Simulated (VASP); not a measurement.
# CaAg2Ge2 (I4/mmm) in VASP: further runs

The runs below take CaAg2Ge2 through single point, with PBEsol.

Everything below comes from runs of VASP 6.6.1. Logs are shortened: lines on timing, memory, paths and dates and some standing lists are left out, and cuts for length are marked.

## (1) The cell of the first run

Symmetry: I4/mmm, No. 139, tetragonal system. Conventional cell: a = 4.292 Å, b = 4.292 Å, c = 10.767 Å, α = 90.00°, β = 90.00°, γ = 90.00°. Within 4.3 Å of Ca (site symmetry 4/mmm) lie 10 Ge at 3.26 to 4.18 Å and 8 Ag at 3.44 Å and 4 Ca at 4.29 Å. Ag (site symmetry -4m2) has 4 Ge at 2.61 Å and 4 Ag at 3.04 Å and 4 Ca at 3.44 Å within 3.5 Å. Within 3.3 Å of Ge (site symmetry 4mm) lie 1 Ge at 2.40 Å and 4 Ag at 2.61 Å and 4 Ca at 3.26 Å.

## (2) Single point, PBEsol

File INCAR:

```
PREC = Accurate ; ENCUT = 520
EDIFF = 1E-6 ; ISMEAR = 0
SIGMA = 0.1 ; LREAL = F
LASPH = T ; NELM = 100
ALGO = Fast ; ISIF = 2
LWAVE = F ; LCHARG = F
GGA = PS ; NBANDS = 38
```

File KPOINTS:

```
regular mesh
0
Gamma
  12 12 12
```

File POSCAR:

```
CaAg2Ge2
1.0
   -2.1461381396      2.1461381396      5.3833227699
    2.1461381396     -2.1461381396      5.3833227699
    2.1461381396      2.1461381396     -5.3833227699
Ca Ag Ge
1 2 2
Direct
    0.0000000000      0.0000000000      0.0000000000
    0.7500000000      0.2500000000      0.5000000000
    0.2500000000      0.7500000000      0.5000000000
    0.3884394635      0.3884394635      0.0000000000
    0.6115605365      0.6115605365      0.0000000000
```

Potentials or basis: VASP PAW PBE potentials, release 64 (Ca_sv, Ag, Ge_d).

Launch:

```bash
cat potpaw_PBE.64/Ca_sv/POTCAR potpaw_PBE.64/Ag/POTCAR potpaw_PBE.64/Ge_d/POTCAR > POTCAR
mpirun -np 1 vasp_std > vasp.out
```

OUTCAR:

```text
PREC = Accurate
   ENCUT = 520
   EDIFF = 1E-6
   ISMEAR = 0
   LREAL = F
   LASPH = T
   NELM = 100
   ISIF = 2
   GGA = PS

 ion  position               nearest neighbor table
   1  0.000  0.000  0.000-
   2  0.750  0.250  0.500-   4 2.61   5 2.61   4 2.61   5 2.61   3 3.04   3 3.04   3 3.04   3 3.04

   3  0.250  0.750  0.500-   4 2.61   5 2.61   4 2.61   5 2.61   2 3.04   2 3.04   2 3.04   2 3.04

   4  0.388  0.388  0.000-   5 2.40   3 2.61   2 2.61   3 2.61   2 2.61
   5  0.612  0.612  0.000-   4 2.40   2 2.61   3 2.61   2 2.61   3 2.61

  LATTYP: Found a body centered tetragonal cell.
 ALAT       =     4.2922762792
 C/A-ratio  =     2.5083766374

  Lattice vectors:

 A1 = (  -2.1461381396,   2.1461381396,   5.3833227699)
 A2 = (   2.1461381396,  -2.1461381396,   5.3833227699)
 A3 = (   2.1461381396,   2.1461381396,  -5.3833227699)

Analysis of symmetry for initial positions (statically):
=====================================================================
 Subroutine PRICEL returns:
 Original cell was already a primitive cell.

 Routine SETGRP: Setting up the symmetry group for a
 body centered tetragonal supercell.

 Subroutine GETGRP returns: Found 16 space group operations
 (whereof 16 operations were pure point group operations)
 out of a pool of 16 trial point group operations.

The static configuration has the point symmetry D_4h.

Analysis of symmetry for dynamics (positions and initial velocities):
=====================================================================
 Subroutine PRICEL returns:
 Original cell was already a primitive cell.

 Routine SETGRP: Setting up the symmetry group for a
 body centered tetragonal supercell.

 Subroutine GETGRP returns: Found 16 space group operations
 (whereof 16 operations were pure point group operations)
 out of a pool of 16 trial point group operations.

The dynamic configuration has the point symmetry D_4h.

 Subroutine INISYM returns: Found 16 space group operations
 (whereof 16 operations are pure point group operations),
 and found     1 'primitive' translations

----------------------------------------------------------------------------------------

                                     Primitive cell

  volume of cell :      99.1804

  direct lattice vectors                    reciprocal lattice vectors
    -2.146138140  2.146138140  5.383322770     0.000000000  0.232976615  0.092879439
     2.146138140 -2.146138140  5.383322770     0.232976615  0.000000000  0.092879439
     2.146138140  2.146138140 -5.383322770     0.232976615  0.232976615  0.000000000

  length of vectors
     6.179966171  6.179966171  6.179966171     0.250808081  0.250808081  0.329478689

  position of ions in fractional coordinates (direct lattice)
     0.000000000  0.000000000  0.000000000
     0.750000000  0.250000000  0.500000000
     0.250000000  0.750000000  0.500000000
     0.388439463  0.388439463  0.000000000
     0.611560537  0.611560537  0.000000000

  ion indices of the primitive-cell ions
   primitive index   ion index
                 1           1
                 2           2
                 3           3
                 4           4
                 5           5

----------------------------------------------------------------------------------------

 KPOINTS: regular mesh

Automatic generation of k-mesh.
 Grid dimensions read from file:
 generate k-points for:   12   12   12

 Generating k-lattice:

  Cartesian coordinates                     Fractional coordinates (reciprocal lattice)
     0.000000000  0.019414718  0.007739953     0.083333333  0.000000000 -0.000000000
     0.019414718  0.000000000  0.007739953     0.000000000  0.083333333 -0.000000000
     0.019414718  0.019414718  0.000000000     0.000000000  0.000000000  0.083333333

  Length of vectors
     0.020900673  0.020900673  0.027456557

  Shift w.r.t. Gamma in fractional coordinates (k-lattice)
     0.000000000  0.000000000  0.000000000

 Subroutine IBZKPT returns following result:
 ===========================================

 Found    163 irreducible k-points:

 Following reciprocal coordinates:
            Coordinates               Weight
  0.000000  0.000000  0.000000      1.000000
  0.083333  0.000000  0.000000      8.000000
  0.166667  0.000000  0.000000      8.000000
  0.250000  0.000000  0.000000      8.000000
  0.333333  0.000000  0.000000      8.000000
  0.416667 -0.000000  0.000000      8.000000
[... 16 lines left out ...]
  0.500000  0.166667  0.000000     16.000000
 -0.416667  0.166667 -0.000000     16.000000
 [... further k-points ...]
   k-points           NKPTS =    163   k-points in BZ     NKDIM =    163   number of bands    NBANDS=     38
   number of dos      NEDOS =    301   number of ions     NIONS =      5
   total plane-waves  NPLWV = 110592
   dimension x,y,z NGX =    48 NGY =   48 NGZ =   48
   dimension x,y,z NGXF=    96 NGYF=   96 NGZF=   96
   ions per type =               1   2   2
   NGX,Y,Z   is equivalent  to a cutoff of  12.91, 12.91, 12.91 a.u.
   NGXF,Y,Z  is equivalent  to a cutoff of  25.82, 25.82, 25.82 a.u.
 SYSTEM =  unknown system
   PREC   = accura    normal or accurate (medium, high low for compatibility)
   ISTART =      0    job   : 0-new  1-cont  2-samecut
   ICHARG =      2    charge: 1-file 2-atom 10-const
   ISPIN  =      1    spin polarized calculation?
   LNONCOLLINEAR =      F non collinear calculations
   LSORBIT =      F    spin-orbit coupling
   LASPH  =      T    aspherical Exc in radial PAW
   ENCUT  =  520.0 eV  38.22 Ry    6.18 a.u.  11.49 11.49 11.49*2*pi/ulx,y,z
   NELM   =    100;   NELMIN=  2; NELMDL= -5     # of ELM steps
   EDIFF  = 0.1E-05   stopping-criterion for ELM
   LREAL  =      F    real-space projection
   EDIFFG = 0.1E-04   stopping-criterion for IOM
   NSW    =      0    number of steps for IOM
   IBRION =     -1    ionic relax: 0-MD 1-quasi-New 2-CG
   NFREE  =      0    steps in history (QN), initial steepest desc. (CG)
   ISIF   =      2    stress and relaxation
   ISYM   =      2    0-nonsym 1-usesym 2-fastsym
   POTIM  = 0.5000    time-step for ionic-motion
   TEBEG  =    0.0;   TEEND  =   0.0 temperature during run
   PSTRESS=    0.0 pullay stress
   NELECT =      60.0000    total number of electrons
   NUPDOWN=      -1.0000    fix difference up-down
   EMIN   =  10.00;   EMAX   =-10.00  energy-range for DOS
   EFERMI =   0.00;   METHOD = LEGACY
   ISMEAR =     0;   SIGMA  =   0.10  broadening in eV -4-tet -1-fermi 0-gaus
   EFERMI_NEDOS =   21; number of points for ismear=-14 and -15
   IALGO  =     68    algorithm
   IMIX   =      4    mixing-type and parameters
     AMIX     =   0.40;   BMIX     =  1.00
     AMIX_MAG =   1.60;   BMIX_MAG =  1.00
  volume/ion in A,a.u.               =      19.84       133.86
  Fermi-wavevector in a.u.,A,eV,Ry     =   1.384576  2.616468 26.083042  1.917049
  Thomas-Fermi vector in A             =   2.509067
   LORBIT       =      0    0 simple, 1 ext, 2 COOP (PROOUT), +10 PAW based schemes
   GGA     = PS    functional components
   LHFCALC =     F    Hartree Fock is set to
   AEXX    =    0.0000 exact exchange contribution
   IVDW    =     0    specifies the selected vdW correction
   LEPSILON=     F    determine dielectric tensor
   LRPA    =     F    only Hartree local field effects (RPA)
 non-spin polarized calculation
 RMM-DIIS sequential band-by-band and
 Gauss-broadening in eV      SIGMA  =   0.10
  energy-cutoff  :      520.00
  volume of cell :       99.18
 maximum number of plane-waves:      2708
 NGX is ok and might be reduce to    48
   NGX = 23   NGY = 23   NGZ = 23

 number of electron      60.0000011 magnetization

 Free energy of the ion-electron system (eV)
  ---------------------------------------------------
  ext. energy  EPLUGINS =         0.00000000
  ---------------------------------------------------
  free energy    TOTEN  =       -20.36501223 eV

  energy without entropy =      -20.35884667  energy(sigma->0) =      -20.36192945

 E-fermi :   6.2947     XC(G=0): -11.0946

 val. band max:        6.2683310709   @ k =  -0.0833   0.1667   0.0833
 cond. band min:       6.3059833449   @ k =  -0.3333  -0.3333   0.0833
 fundamental gap:      0.0376522740
 Fermi energy:         6.2946600162

 k-point     1 :       0.0000    0.0000    0.0000
  band No.  band energies     occupation
      1     -34.5246      2.00000
      2     -18.1180      2.00000
      3     -18.0197      2.00000
      4     -18.0197      2.00000
      5     -17.9510      2.00000
      6     -17.9438      2.00000
[... 30 lines left out ...]
     37      10.4193      0.00000
     38      11.2991      0.00000

 k-point     2 :       0.0833    0.0000    0.0000
  band No.  band energies     occupation
      1     -34.5245      2.00000
      2     -18.1180      2.00000
      3     -18.0197      2.00000
      4     -18.0196      2.00000
      5     -17.9510      2.00000
      6     -17.9440      2.00000
[... 30 lines left out ...]
     37      10.4571      0.00000
     38      11.2600      0.00000

 k-point     3 :       0.1667    0.0000    0.0000
  band No.  band energies     occupation
      1     -34.5243      2.00000
      2     -18.1179      2.00000
      3     -18.0199      2.00000
      4     -18.0196      2.00000
      5     -17.9508      2.00000
      6     -17.9444      2.00000
[... 30 lines left out ...]
     37      10.7826      0.00000
     38      11.1207      0.00000

 k-point     4 :       0.2500    0.0000    0.0000
  band No.  band energies     occupation
      1     -34.5239      2.00000
      2     -18.1178      2.00000
      3     -18.0202      2.00000
      4     -18.0195      2.00000
      5     -17.9507      2.00000
      6     -17.9449      2.00000
[... 30 lines left out ...]
     37      10.8898      0.00000
     38      11.2152      0.00000
[... 703 lines left out ...]
      4     -18.0200      2.00000
      5     -17.9499      2.00000
      6     -17.9453      2.00000
[... 30 lines left out ...]
     37      11.1024      0.00000
     38      11.5530      0.00000

 k-point    23 :       0.5000    0.1667    0.0000
  band No.  band energies     occupation
      1     -34.5227      2.00000
      2     -18.1174      2.00000
      3     -18.0212      2.00000
      4     -18.0200      2.00000
      5     -17.9497      2.00000
      6     -17.9455      2.00000
[... 30 lines left out ...]
     37      11.0757      0.00000
     38      11.3795      0.00000

 k-point    24 :      -0.4167    0.1667   -0.0000
  band No.  band energies     occupation
      1     -34.5228      2.00000
      2     -18.1174      2.00000
      3     -18.0210      2.00000
      4     -18.0200      2.00000
      5     -17.9497      2.00000
      6     -17.9455      2.00000
[... 30 lines left out ...]
     37      10.9936      0.00000
     38      11.5175      0.00000

 [... further k-points ...]

------------------------ aborting loop because EDIFF is reached ----------------------------------------

  FORCE on cell =-STRESS in cart. coord.  units (eV):
  Direction    XX          YY          ZZ          XY          YZ          ZX
  --------------------------------------------------------------------------------------
  -------------------------------------------------------------------------------------
  Total        0.0053905      0.0053905     -0.0021324      0.0000000     -0.0000000     -0.0000000
  in kB        0.0870791      0.0870791     -0.0344475      0.0000000     -0.0000000     -0.0000000
  external PRESSURE =       0.0465702 kB  Pullay stress =       0.0000000 kB

 VOLUME and BASIS-vectors are now :
 -----------------------------------------------------------------------------
  energy-cutoff  :      520.00
  volume of cell :       99.18
      direct lattice vectors                 reciprocal lattice vectors
    -2.146138140  2.146138140  5.383322770     0.000000000  0.232976615  0.092879439
     2.146138140 -2.146138140  5.383322770     0.232976615  0.000000000  0.092879439
     2.146138140  2.146138140 -5.383322770     0.232976615  0.232976615  0.000000000

 POSITION                                       TOTAL-FORCE (eV/Angst)
 -----------------------------------------------------------------------------------
      0.00000      0.00000      0.00000         0.000000      0.000000     -0.000000
     -0.00000      2.14614      2.69166         0.000000      0.000000     -0.000000
      2.14614     -0.00000      2.69166         0.000000      0.000000     -0.000000
      0.00000      0.00000      4.18219         0.000000      0.000000      0.004863
      0.00000      0.00000      6.58446        -0.000000     -0.000000     -0.004863
 -----------------------------------------------------------------------------------
    total drift:                                0.000000     -0.000000      0.000000

  FREE ENERGIE OF THE ION-ELECTRON SYSTEM (eV)
  ---------------------------------------------------
  free  energy   TOTEN  =       -20.3650122271 eV

  energy  without entropy=      -20.3588466723  energy(sigma->0) =      -20.36192945
```

It took 51 min on 1 thread of Intel Xeon Platinum 8559C (Emerald Rapids), shared host; peak memory 0.76 GiB.

What came out:

```
Free energy            : -20.3650 eV
Pressure               : 0.0 GPa
Largest force          : 0.005 eV/Å
Band gap on the k mesh : zero (bands 30 and 31 overlap by 2.99 eV)
```

Forces in eV/Å, atoms in the order of the input:
```
Ca   0.000  0.000  0.000
Ag   0.000  0.000  0.000
Ag   0.000  0.000  0.000
Ge   0.000  0.000  0.005
Ge   0.000  0.000 -0.005
```

Caveat: the PAW data sets were made with another functional, which shifts forces and pressure a little.

## (3) Single point, PBEsol (strain along c alone, the other axes held: +3.0 %, then relaxed in part)

File INCAR:

```
ALGO     = Fast           # electronic algorithm
EDIFF    = 1E-6           # SCF threshold, eV
ENCUT    = 520            # plane-wave cutoff, eV
GGA      = PS             # functional
ISIF     = 2              # what is computed and relaxed
ISMEAR   = 0              # smearing method
LASPH    = True           # aspherical terms in the spheres
LCHARG   = True           # write CHGCAR
LELF     = True           # ELF
LREAL    = False          # projectors in reciprocal space
LVHAR    = True         
LWAVE    = False          # write WAVECAR
NBANDS   = 71             # bands
NELM     = 80             # most SCF steps
PREC     = Accurate       # precision mode
SIGMA    = 0.1            # smearing width, eV
```

File KPOINTS:

```
k-points
0
Gamma
  8 8 4
```

File POSCAR:

```
CaAg2Ge2
1.0
    4.2922762791      0.0000000000      0.0000000000
    0.0000000000      4.2922762791      0.0000000000
    0.0000000000      0.0000000000     11.0896449061
Ca Ag Ge
2 4 4
Direct
    0.0000000000      0.0000000000      0.0000000000
    0.5000000000      0.5000000000      0.5000000000
    0.0000000000      0.5000000000      0.2500000000
    0.5000000000      0.0000000000      0.2500000000
    0.5000000000      0.0000000000      0.7500000000
    0.0000000000      0.5000000000      0.7500000000
    0.0000000000      0.0000000000      0.3898873264
    0.5000000000      0.5000000000      0.1101126736
    0.5000000000      0.5000000000      0.8898873264
    0.0000000000      0.0000000000      0.6101126736
```

Potentials or basis: VASP PAW PBE potentials, release 64 (Ca_sv, Ag, Ge_d).

Launch:

```bash
cat potpaw_PBE.64/Ca_sv/POTCAR potpaw_PBE.64/Ag/POTCAR potpaw_PBE.64/Ge_d/POTCAR > POTCAR
mpirun -np 1 vasp_std > vasp.out
```

OUTCAR:

```text
EDIFF = 1E-6
   ENCUT = 520
   GGA = PS
   ISIF = 2
   ISMEAR = 0
   LASPH = True
   LREAL = False
   NELM = 80
   PREC = Accurate

 ion  position               nearest neighbor table
   1  0.000  0.000  0.000-
   2  0.500  0.500  0.500-
   3  0.000  0.500  0.250-   7 2.65   8 2.65   7 2.65   8 2.65   4 3.04   4 3.04   4 3.04   4 3.04

   4  0.500  0.000  0.250-   7 2.65   8 2.65   8 2.65   7 2.65   3 3.04   3 3.04   3 3.04   3 3.04

[... 2014 lines left out ...]
  Total       -2.0763370     -2.0763370     -4.9326484      0.0000000      0.0000000     -0.0000000
  in kB      -16.2822889    -16.2822889    -38.6810066      0.0000000      0.0000000     -0.0000000
  external PRESSURE =     -23.7485281 kB  Pullay stress =       0.0000000 kB

 VOLUME and BASIS-vectors are now :
 -----------------------------------------------------------------------------
  energy-cutoff  :      520.00
  volume of cell :      204.31
      direct lattice vectors                 reciprocal lattice vectors
     4.292276279  0.000000000  0.000000000     0.232976615  0.000000000  0.000000000
     0.000000000  4.292276279  0.000000000     0.000000000  0.232976615  0.000000000
     0.000000000  0.000000000 11.089644906     0.000000000  0.000000000  0.090174213

 POSITION                                       TOTAL-FORCE (eV/Angst)
 -----------------------------------------------------------------------------------
      0.00000      0.00000      0.00000         0.000000      0.000000     -0.000000
      2.14614      2.14614      5.54482         0.000000      0.000000     -0.000000
      0.00000      2.14614      2.77241         0.000000     -0.000000     -0.000000
      2.14614      0.00000      2.77241        -0.000000      0.000000     -0.000000
      2.14614      0.00000      8.31723         0.000000      0.000000     -0.000000
      0.00000      2.14614      8.31723        -0.000000     -0.000000     -0.000000
      0.00000      0.00000      4.32371        -0.000000      0.000000      0.005720
      2.14614      2.14614      1.22111         0.000000      0.000000     -0.005720
      2.14614      2.14614      9.86853        -0.000000     -0.000000      0.005720
      0.00000      0.00000      6.76593         0.000000      0.000000     -0.005720
 -----------------------------------------------------------------------------------
    total drift:                                0.000000      0.000000      0.000000

  FREE ENERGIE OF THE ION-ELECTRON SYSTEM (eV)
  ---------------------------------------------------
  free  energy   TOTEN  =       -40.6408365650 eV

  energy  without entropy=      -40.6197169723  energy(sigma->0) =      -40.63027677
```

It took 57 min on 1 thread of Intel Xeon Platinum 8259CL at 2.50GHz (Skylake/Cascade Lake), shared host; peak memory 0.63 GiB.

Results:

* Free energy: -40.6408 eV
* Pressure: -2.4 GPa
* Largest force: 0.006 eV/Å
* Band gap on the k mesh: zero (bands 60 and 61 overlap by 2.58 eV)

Forces on the atoms (eV/Å):
```
Ca   0.000  0.000  0.000
Ca   0.000  0.000  0.000
Ag   0.000  0.000  0.000
Ag   0.000  0.000  0.000
Ag   0.000  0.000  0.000
Ag   0.000  0.000  0.000
Ge   0.000  0.000  0.006
Ge   0.000  0.000 -0.006
Ge   0.000  0.000  0.006
Ge   0.000  0.000 -0.006
```

Stress tensor (GPa, compression positive):
```
-1.63  0.00  0.00
 0.00 -1.63  0.00
 0.00  0.00 -3.87
```

Levels at points of the mesh, in eV from the Fermi level:
| k point | band 58 | band 59 | band 60 | band 61 | band 62 | band 63 |
| --- | --- | --- | --- | --- | --- | --- |
| (0.00, 0.00, 0.00) | -0.47 | 0.70 | 0.70 | 1.02 | 1.12 | 1.18 |
| (0.50, 0.00, 0.00) | -1.32 | -0.43 | -0.43 | 1.96 | 1.96 | 2.65 |
| (0.50, 0.50, 0.00) | -2.39 | -1.84 | -1.84 | -1.05 | -1.05 | 1.65 |
| (0.00, 0.00, 0.50) | -1.02 | 1.07 | 1.07 | 1.61 | 1.61 | 1.61 |
| (0.50, 0.00, 0.50) | -0.44 | 0.27 | 0.27 | 1.22 | 1.22 | 2.13 |
| (0.50, 0.50, 0.50) | -2.43 | -1.51 | -1.51 | -1.51 | -1.51 | 1.04 |

Caveat: the cell differs from its parent crystal (strain along c alone, the other axes held: +3.0 %, then relaxed in part); the PAW data sets were made with another functional, which shifts forces and pressure a little.

The gap in the log of VASP goes by the Fermi energy; the results here count the filled bands.